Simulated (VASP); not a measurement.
**CuF2: input slips in a magnetic run and what they do**

Some runs on the magnet CuF2 get a fault in the input on purpose. Which of them show, and how? The starting structure is a measured crystal structure from the Crystallography Open Database. The reference starts from antiferromagnetic moments, in one pattern that fits into this cell.

Program: VASP 6.6.1. Level of theory: Kohn-Sham DFT with plane waves and PAW; PBEsol. Results are calculated unless marked as measured.

## 1. The starting structure

Symmetry: P2_1/c, No. 14, monoclinic system. Conventional cell: a = 3.320 Å, b = 4.540 Å, c = 5.343 Å, α = 90.00°, β = 121.44°, γ = 90.00°. Nearest to Cu lie 6 F at 1.91 to 2.31 Å. Nearest to F lie 3 Cu at 1.91 to 2.31 Å. Farther neighbours and most contacts between anions are not listed.

## 2. Reference run

Contents of INCAR:

```
SYSTEM = CuF2
PREC = Accurate
ENCUT = 480
EDIFF = 1E-07
NELM = 200
ISMEAR = 0
SIGMA = 0.03
LREAL = .FALSE.
ALGO = Normal
GGA = PS
NBANDS = 34
ISPIN = 2
MAGMOM = 0.72 -0.72 0 0 0 0
LASPH = .TRUE.
LMAXMIX = 4
LORBIT = 11
LWAVE = .FALSE.
LCHARG = .FALSE.
KPAR = 8
```

Contents of POSCAR:

```
CuF2
1.0
    3.3200000000      0.0000000000      0.0000000000
    0.0000000000      4.5400000000      0.0000000000
   -2.7868682953      0.0000000000      4.5589330534
Cu F
2 4
Direct
    0.0000000000      0.5000000000      0.5000000000
    0.0000000000      0.0000000000      0.0000000000
    0.2560000000      0.2000000000      0.8000000000
    0.7440000000      0.7000000000      0.7000000000
    0.7440000000      0.8000000000      0.2000000000
    0.2560000000      0.3000000000      0.3000000000
```

Contents of KPOINTS:

```
Automatic mesh
0
Gamma
8 6 6
0 0 0
```

Potentials, in the order of the species: Cu and F (PBE family, release 64).

On the command line:

```console
> mpirun -np 8 vasp_std
```

Output:

```text
[banner, memory and clock lines left out]
running    8 mpi-ranks, on    1 nodes
 distrk:  each k-point on    1 cores,    8 groups
 distr:  one band on    1 cores,    1 groups

 POSCAR found type information on POSCAR CuF
 POSCAR found :  2 types and       6 ions
|                                                                             |
|           W    W    AA    RRRRR   N    N  II  N    N   GGGG   !!!           |
|           W    W   A  A   R    R  NN   N  II  NN   N  G    G  !!!           |
|           W    W  A    A  R    R  N N  N  II  N N  N  G       !!!           |
|           W WW W  AAAAAA  RRRRR   N  N N  II  N  N N  G  GGG   !            |
|           WW  WW  A    A  R   R   N   NN  II  N   NN  G    G                |
|           W    W  A    A  R    R  N    N  II  N    N   GGGG   !!!           |
|                                                                             |
|     For optimal performance we recommend to set                             |
|       NCORE = 2 up to number-of-cores-per-socket                            |
|     NCORE specifies how many cores store one orbital (NPAR=cpu/NCORE).      |
|     This setting can greatly improve the performance of VASP for DFT.       |
|     The default, NCORE=1 might be grossly inefficient on modern             |
|     multi-core architectures or massively parallel machines. Do your        |
|     Unfortunately you need to use the default for GW and RPA                |
|     calculations (for HF NCORE is supported but not extensively tested      |
|     yet).                                                                   |
|                                                                             |

|                                                                             |
|               ----> ADVICE to this user running VASP <----                  |
|                                                                             |
|     You enforced a specific xc type in the INCAR file but a different       |
|     [... a line on the potential file left out ...]
|     I HOPE YOU KNOW WHAT YOU ARE DOING!                                     |
|                                                                             |

 LDA part: xc-table for (Slater+PW92), standard interpolation
 POSCAR, INCAR and KPOINTS ok, starting setup
 FFT: planning ... GRIDC
 FFT: planning ... GRID_SOFT
 FFT: planning ... GRID
 WAVECAR not read
 entering main loop
       N       E                     dE             d eps       ncg     rms          rms(c)
DAV:   1     0.603373976200E+03    0.60337E+03   -0.23523E+04 14648   0.196E+03
DAV:   2     0.542633130641E+02   -0.54911E+03   -0.50386E+03 15002   0.475E+02
DAV:   3    -0.272414017543E+02   -0.81505E+02   -0.78287E+02 16282   0.202E+02
DAV:   4    -0.306821803456E+02   -0.34408E+01   -0.34139E+01 19348   0.452E+01
DAV:   5    -0.307396603467E+02   -0.57480E-01   -0.57396E-01 17684   0.548E+00    0.154E+01
DAV:   6    -0.258463500060E+02    0.48933E+01   -0.32175E+01 19170   0.100E+02    0.766E+00
DAV:   7    -0.253388418416E+02    0.50751E+00   -0.45476E+00 19646   0.740E+01    0.310E+00
DAV:   8    -0.253369671926E+02    0.18746E-02   -0.75638E-01 21240   0.771E+00    0.157E+00
DAV:   9    -0.252914844513E+02    0.45483E-01   -0.62847E-02 22882   0.809E+00    0.817E-01
DAV:  10    -0.252960175428E+02   -0.45331E-02   -0.20735E-02 21632   0.198E+00    0.340E-01
DAV:  11    -0.252955390514E+02    0.47849E-03   -0.15208E-03 21534   0.164E+00    0.851E-02
DAV:  12    -0.252956312671E+02   -0.92216E-04   -0.76942E-04 21584   0.280E-01    0.503E-02
DAV:  13    -0.252956515766E+02   -0.20309E-04   -0.16840E-04 20820   0.204E-01    0.268E-02
DAV:  14    -0.252956542480E+02   -0.26714E-05   -0.49232E-05 22040   0.872E-02    0.191E-02
DAV:  15    -0.252956611967E+02   -0.69487E-05   -0.17019E-05 21522   0.632E-02    0.106E-02
DAV:  16    -0.252956606867E+02    0.50998E-06   -0.32980E-06 22298   0.330E-02    0.511E-03
DAV:  17    -0.252956606889E+02   -0.21209E-08   -0.56192E-07 13976   0.159E-02
   1 F= -.25295661E+02 E0= -.25295658E+02  d E =-.546061E-05  mag=     0.0000
```

The job ended after 91 s (8 MPI ranks of Intel Xeon Platinum 8375C at 2.90GHz (Ice Lake), shared host; peak memory 3.3 GiB).

Lines that name or quote the potential files are left out of all logs, and their timing lines are given in words.

OUTCAR, selected parts (step 2):

```text
ion  position               nearest neighbor table
   1  0.000  0.500  0.500-   4 1.91   6 1.91   5 1.93   3 1.93   4 2.31   6 2.31
   2  0.000  0.000  0.000-   3 1.91   5 1.91   4 1.93   6 1.93   5 2.31   3 2.31
   3  0.256  0.200  0.800-   2 1.91   1 1.93   2 2.31
   4  0.744  0.700  0.700-   1 1.91   2 1.93   1 2.31
   5  0.744  0.800  0.200-   2 1.91   1 1.93   2 2.31
   6  0.256  0.300  0.300-   1 1.91   2 1.93   1 2.31

  LATTYP: Found a simple monoclinic cell.
 ALAT       =     3.3200000000
 B/A-ratio  =     1.3674698795
 C/A-ratio  =     1.3825301205
 COS(beta)  =    -0.1161506982

 Subroutine GETGRP returns: Found  4 space group operations
 (whereof  2 operations were pure point group operations)

The static configuration has the point symmetry S_2 .
 The point group associated with its full space group is C_2h.

 Found    104 irreducible k-points:

   k-points           NKPTS =    104   k-points in BZ     NKDIM =    104   number of bands    NBANDS=     34

   dimension x,y,z NGX =    24 NGY =   32 NGZ =   40
   dimension x,y,z NGXF=    48 NGYF=   64 NGZF=   80

   ENCUT  =  480.0 eV  35.28 Ry    5.94 a.u.   5.93  8.11  9.55*2*pi/ulx,y,z

   NELECT =      50.0000    total number of electrons

 k-points in reciprocal lattice and weights: Automatic mesh
   0.00000000  0.00000000  0.00000000       0.003
   0.12500000  0.00000000  0.00000000       0.007
   0.25000000  0.00000000  0.00000000       0.007
   0.37500000  0.00000000 -0.00000000       0.007
   0.50000000  0.00000000  0.00000000       0.003
   0.00000000  0.16666667  0.00000000       0.007
   0.12500000  0.16666667  0.00000000       0.014
   0.25000000  0.16666667  0.00000000       0.014
   0.37500000  0.16666667 -0.00000000       0.014
[...]
0.37500000  0.50000000  0.50000000       0.007
   0.50000000  0.50000000  0.50000000       0.003

 average (electrostatic) potential at core
       1 -68.9563       2 -68.9563       3 -77.3714       4 -77.3714       5 -77.3714
       6 -77.3714

 E-fermi :   1.5483

 spin component 1
 k-point     1 :       0.0000    0.0000    0.0000
  band No.  band energies     occupation
    ...
     21       0.0127      1.00000
     22       0.3327      1.00000
     23       0.5926      1.00000
     24       1.1621      1.00000
     25       1.4955      0.99360
     26       2.3472      0.00000
     27       4.7364      0.00000
     28      10.0927      0.00000
     29      10.2184      0.00000
     30      11.0981      0.00000
    ...

 k-point     2 :       0.1250    0.0000    0.0000
  band No.  band energies     occupation
    ...
     21       0.1175      1.00000
     22       0.4657      1.00000
     23       0.5510      1.00000
     24       1.0193      1.00000
     25       1.3429      1.00000
     26       2.3301      0.00000
     27       5.2569      0.00000
     28      10.3239      0.00000
     29      10.5095      0.00000
     30      11.4045      0.00000
    ...

 k-point     3 :       0.2500    0.0000    0.0000
  band No.  band energies     occupation
    ...
     21       0.2650      1.00000
     22       0.4536      1.00000
     23       0.6536      1.00000
     24       0.7443      1.00000
     25       1.0491      1.00000
     26       2.3164      0.00000
     27       6.5695      0.00000
     28      10.4751      0.00000
     29      11.3461      0.00000
     30      12.0423      0.00000
    ...

 k-point     4 :       0.3750    0.0000   -0.0000
  band No.  band energies     occupation
    ...
     21       0.2478      1.00000
     22       0.3627      1.00000
     23       0.4512      1.00000
     24       0.5705      1.00000
     25       1.2315      1.00000
     26       2.3371      0.00000
     27       8.1988      0.00000
     28      10.6048      0.00000
     29      11.2633      0.00000
     30      11.6834      0.00000
    ...

 k-point     5 :       0.5000    0.0000    0.0000
  band No.  band energies     occupation
    ...
     21       0.1634      1.00000
     22       0.3248      1.00000
     23       0.4122      1.00000
     24       0.5299      1.00000
     25       1.3737      1.00000
     26       2.3567      0.00000
     27       9.4595      0.00000
     28      10.3717      0.00000
     29      10.7692      0.00000
     30      11.1295      0.00000
    ...

 k-point     6 :       0.0000    0.1667    0.0000
  band No.  band energies     occupation
    ...
     21       0.0272      1.00000
     22       0.3508      1.00000
     23       0.5552      1.00000
     24       1.1229      1.00000
     25       1.4549      0.99999
     26       2.2864      0.00000
     27       5.1199      0.00000
     28       9.6125      0.00000
     29      10.3729      0.00000
     30      11.2226      0.00000
    ...

  Total       -0.3044028     -0.6899805     -0.7684343      0.0000000      0.0000000      0.0975952
  in kB       -7.0974454    -16.0875621    -17.9167880      0.0000000      0.0000000      2.2755264
  external PRESSURE =     -13.7005985 kB  Pullay stress =       0.0000000 kB

  energy-cutoff  :      480.00
  volume of cell :       68.72
      direct lattice vectors                 reciprocal lattice vectors
     3.320000000  0.000000000  0.000000000     0.301204819  0.000000000  0.184126012
     0.000000000  4.540000000  0.000000000     0.000000000  0.220264317  0.000000000
    -2.786868295  0.000000000  4.558933053     0.000000000  0.000000000  0.219349569

 POSITION                                       TOTAL-FORCE (eV/Angst)
 -----------------------------------------------------------------------------------
     -1.39343      2.27000      2.27947         0.000000      0.000000      0.000000
      0.00000      0.00000      0.00000        -0.000000      0.000000      0.000000
     -1.37957      0.90800      3.64715        -0.003529      0.158138     -0.160142
      0.51927      3.17800      3.19125         0.003529      0.158138      0.160142
      1.91271      3.63200      0.91179         0.003529     -0.158138      0.160142
      0.01386      1.36200      1.36768        -0.003529     -0.158138     -0.160142
 -----------------------------------------------------------------------------------
    total drift:                                0.000000      0.000000     -0.000000

  FREE ENERGIE OF THE ION-ELECTRON SYSTEM (eV)
  ---------------------------------------------------
  free  energy   TOTEN  =       -25.2956606889 eV

  energy  without entropy=      -25.2956552282  energy(sigma->0) =      -25.29565796

 total charge
# of ion       s       p       d       tot
------------------------------------------
    1        0.301   0.335   9.083   9.719
    2        0.301   0.335   9.083   9.719
    3        1.741   4.327   0.000   6.069
    4        1.741   4.327   0.000   6.069
    5        1.741   4.327   0.000   6.069
    6        1.741   4.327   0.000   6.069
--------------------------------------------------
tot          7.567  17.980  18.166  43.714

 magnetization (x)
# of ion       s       p       d       tot
------------------------------------------
    1       -0.004  -0.004   0.591   0.583
    2        0.004   0.004  -0.591  -0.583
    3        0.000   0.000   0.000   0.000
    4       -0.000  -0.000   0.000  -0.000
    5        0.000   0.000   0.000   0.000
    6       -0.000  -0.000   0.000  -0.000
--------------------------------------------------
tot          0.000   0.000   0.000   0.000

[... 1 further part left out ...]
```

The PAW data sets were made with PBE, which is usual practice but a small mismatch for other functionals.

Reference: the moments inside the Cu spheres have a mean size of 0.58 μB, and the cell carries 0.00 μB, with a gap of 0.11 eV on the mesh.

## 3. Run with a smearing far too wide

A slip made on purpose: a smearing far too wide. Against step 2 the input has ISMEAR = -1 and SIGMA = 0.8 (also changed: NELM).

Changes to INCAR since step 2:

```diff
@@ -4,5 +4,5 @@
 EDIFF = 1E-07
-NELM = 200
-ISMEAR = 0
-SIGMA = 0.03
+NELM = 60
+ISMEAR = -1
+SIGMA = 0.8
 LREAL = .FALSE.
```

POSCAR is that of step 2.

KPOINTS is that of step 2.

On the command line:

```console
> mpirun -np 8 vasp_std
```

Output:

```text
[banner, memory and clock lines left out]
running    8 mpi-ranks, on    1 nodes
[...]
[... a notice as in an earlier step ...]

 [... a notice as in an earlier step ...]

 LDA part: xc-table for (Slater+PW92), standard interpolation
 POSCAR, INCAR and KPOINTS ok, starting setup
[...]
entering main loop
       N       E                     dE             d eps       ncg     rms          rms(c)
DAV:   1     0.602196355952E+03    0.60220E+03   -0.23523E+04 14648   0.196E+03
DAV:   2     0.521502347237E+02   -0.55005E+03   -0.50493E+03 15002   0.475E+02
DAV:   3    -0.306586912936E+02   -0.82809E+02   -0.79498E+02 16282   0.203E+02
DAV:   4    -0.341373911532E+02   -0.34787E+01   -0.34508E+01 19348   0.454E+01
[...]
DAV:  15    -0.281647920184E+02    0.64561E-06   -0.51901E-06 22832   0.579E-02    0.276E-03
DAV:  16    -0.281647918836E+02    0.13473E-06   -0.62923E-07 15706   0.121E-02    0.170E-03
DAV:  17    -0.281647918816E+02    0.20727E-08   -0.35063E-07 12490   0.525E-03
   1 F= -.28164792E+02 E0= -.25784255E+02  d E =-.476107E+01  mag=    -0.0000
```

The job ended after 92 s (8 MPI ranks; peak memory 3.4 GiB; 12 min of CPU time).

From OUTCAR (step 3):

```text
  Total        0.9467284      2.3018582      2.3141341      0.0000000      0.0000000     -1.9162896
  in kB       22.0738890     53.6700492     53.9562732      0.0000000      0.0000000    -44.6801457
  external PRESSURE =      43.2334038 kB  Pullay stress =       0.0000000 kB

 POSITION                                       TOTAL-FORCE (eV/Angst)
 -----------------------------------------------------------------------------------
     -1.39343      2.27000      2.27947        -0.000000     -0.000000     -0.000000
      0.00000      0.00000      0.00000        -0.000000     -0.000000     -0.000000
     -1.37957      0.90800      3.64715         0.525109     -0.008806      0.006522
      0.51927      3.17800      3.19125        -0.525109     -0.008806     -0.006522
      1.91271      3.63200      0.91179        -0.525109      0.008806     -0.006522
      0.01386      1.36200      1.36768         0.525109      0.008806      0.006522
 -----------------------------------------------------------------------------------
    total drift:                                0.000000      0.000000     -0.000000

  FREE ENERGIE OF THE ION-ELECTRON SYSTEM (eV)
  ---------------------------------------------------
  free  energy   TOTEN  =       -28.1647918816 eV

  energy  without entropy=      -23.4037190318  energy(sigma->0) =      -25.78425546

 magnetization (x)
# of ion       s       p       d       tot
------------------------------------------
    1        0.000  -0.000   0.000   0.000
    2       -0.000   0.000  -0.000  -0.000
    3        0.000  -0.000   0.000  -0.000
    4       -0.000   0.000   0.000   0.000
    5        0.000  -0.000   0.000  -0.000
    6       -0.000   0.000   0.000   0.000
--------------------------------------------------
tot          0.000   0.000   0.000   0.000

[... 2 parts as in an earlier step ...]

[... 1 further part left out ...]
[key lines of the parts left out:]
E-fermi :   2.4617
```

A smearing far too wide: the moments inside the Cu spheres have a mean size of 0.00 μB, and the cell carries 0.00 μB, with no gap.

## 4. Run with too few electronic steps

A slip made on purpose: too few electronic steps. Against step 2 the input has NELM = 5.

Changes to INCAR since step 3:

```diff
@@ -4,5 +4,5 @@
 EDIFF = 1E-07
-NELM = 60
-ISMEAR = -1
-SIGMA = 0.8
+NELM = 5
+ISMEAR = 0
+SIGMA = 0.03
 LREAL = .FALSE.
```

POSCAR is that of step 3.

KPOINTS is that of step 3.

On the command line:

```console
> mpirun -np 8 vasp_std
```

Output:

```text
[... set-up lines as in an earlier step ...]
 entering main loop
       N       E                     dE             d eps       ncg     rms          rms(c)
[... 4 cycles as in an earlier step ...]
DAV:   5    -0.307396603467E+02   -0.57480E-01   -0.57396E-01 17684   0.548E+00
 -----------------------------------------------------------------------------
|                                                                             |
|           W    W    AA    RRRRR   N    N  II  N    N   GGGG   !!!           |
|           W    W   A  A   R    R  NN   N  II  NN   N  G    G  !!!           |
|           W    W  A    A  R    R  N N  N  II  N N  N  G       !!!           |
|           W WW W  AAAAAA  RRRRR   N  N N  II  N  N N  G  GGG   !            |
|           WW  WW  A    A  R   R   N   NN  II  N   NN  G    G                |
|           W    W  A    A  R    R  N    N  II  N    N   GGGG   !!!           |
|                                                                             |
|     The electronic self-consistency was not achieved in the given           |
|     number of steps (NELM). The forces and other quantities evaluated       |
|     might not be reliable so examine the results carefully. If you find     |
|     spurious results, we suggest increasing NELM, if you were close to      |
|     convergence or switching to a different ALGO or adjusting the           |
|     density mixing parameters otherwise.                                    |
|                                                                             |
 -----------------------------------------------------------------------------

   1 F= -.30739660E+02 E0= -.30739660E+02  d E =-.121417E-06  mag=    -0.0000
```

Elapsed: 27 s, on 8 MPI ranks; peak memory 3.1 GiB.

OUTCAR, selected parts (step 4):

```text
  Total      -95.5219653    -96.5150102    -95.9714776      0.0000000      0.0000000     -7.6560887
  in kB    -2227.1869867  -2250.3407880  -2237.6678000      0.0000000      0.0000000   -178.5091122
  external PRESSURE =   -2238.3985249 kB  Pullay stress =       0.0000000 kB

 POSITION                                       TOTAL-FORCE (eV/Angst)
 -----------------------------------------------------------------------------------
     -1.39343      2.27000      2.27947         0.000000      0.000000      0.000000
      0.00000      0.00000      0.00000        -0.000000      0.000000      0.000000
     -1.37957      0.90800      3.64715         0.035400      0.193298     -0.195807
      0.51927      3.17800      3.19125        -0.035400      0.193298      0.195807
      1.91271      3.63200      0.91179        -0.035400     -0.193298      0.195807
      0.01386      1.36200      1.36768         0.035400     -0.193298     -0.195807
 -----------------------------------------------------------------------------------
    total drift:                                0.000000      0.000000     -0.000000

  FREE ENERGIE OF THE ION-ELECTRON SYSTEM (eV)
  ---------------------------------------------------
  free  energy   TOTEN  =       -30.7396603467 eV

  energy  without entropy=      -30.7396602253  energy(sigma->0) =      -30.73966029

 magnetization (x)
# of ion       s       p       d       tot
------------------------------------------
    1       -0.002   0.001   0.717   0.716
    2        0.002  -0.001  -0.717  -0.716
    3        0.001   0.002   0.000   0.002
    4       -0.001  -0.002   0.000  -0.002
    5        0.001   0.002   0.000   0.002
    6       -0.001  -0.002   0.000  -0.002
--------------------------------------------------
tot          0.000   0.000   0.000   0.000

[... 2 parts as in an earlier step ...]

[... 1 further part left out ...]
[key lines of the parts left out:]
E-fermi :   4.3660
```

The electronic loop didn't reach EDIFF within its 5 cycles (NELM).

(Continued in part 2 of 2.)

[Lines on the potential files, build, host, timing and source positions are cut from VASP's logs without a mark.]

[Logs are printed without paths, hosts, clocks, repeated set-up lines and the standing remarks that a program may print on its own settings, such as how far it seeks lower states.]

[Hosts, paths, dates, database ids (printed as entryN), source tags and the programs' standing remarks are cut or masked in the printed files.]
